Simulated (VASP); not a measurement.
A run of VASP 6.6.1 is set up as follows.

run.py

```python
from ase.calculators.vasp import Vasp
from ase.dft.bandgap import bandgap
from ase.spacegroup import crystal

atoms = crystal(
    ['Cd', 'Sr'],
    basis=[[0.0, 0.0, 0.0], [0.5, 0.5, 0.5]],
    spacegroup=221,
    setting=1,
    cellpar=[4.19390128, 4.19390128, 4.19390128, 90.0, 90.0, 90.0],
    primitive_cell=True,
)
calc = Vasp(
    directory='calc',
    pp='PBE',
    setups='materialsproject',
    prec='Accurate',
    encut=520,
    ediff=1e-07,
    ismear=1,
    sigma=0.1,
    lreal=False,
    lasph=True,
    nelm=100,
    algo='Normal',
    isif=2,
    lwave=False,
    lcharg=True,
    metagga='R2SCAN',
    lhfcalc=True,
    aexx=0.1,
    lmixtau=True,
    precfock='Fast',
    hfrcut=-1,
    lelf=True,
    lvhar=True,
    kpts=[4, 4, 4],
    gamma=True,
)
atoms.calc = calc

print('energy (eV):', atoms.get_potential_energy())
print('free energy (eV):', atoms.get_potential_energy(force_consistent=True))
print('forces (eV/A):')
print(atoms.get_forces())
print('stress (eV/A^3, Voigt):', atoms.get_stress())
print('Fermi level (eV):', calc.get_fermi_level())
gap, top, bottom = bandgap(calc)
print('band gap (eV):', gap, 'from (spin, k, band)', top, 'to', bottom)
```

Potentials or basis: VASP PAW PBE potentials, release 64 (Cd, Sr_sv).

The run is started by

```bash
$ python run.py
```

Task: Estimate the band gap on the k mesh.

Result: None (metal or under the smearing width).

Task: Estimate the pressure.

Result: -2.0 GPa.

Caveat: the k mesh is coarse (spacing up to 0.37 Å⁻¹), so the values aren't converged, least of all with exact exchange; the PAW data sets were made with another functional, which shifts forces and pressure a little.

Time and hardware: the r2SCANh single point behind this (2 atoms in its input) took 13 min on one MPI rank of Intel Xeon Platinum 8259CL (Skylake/Cascade Lake). The host was shared with other jobs.
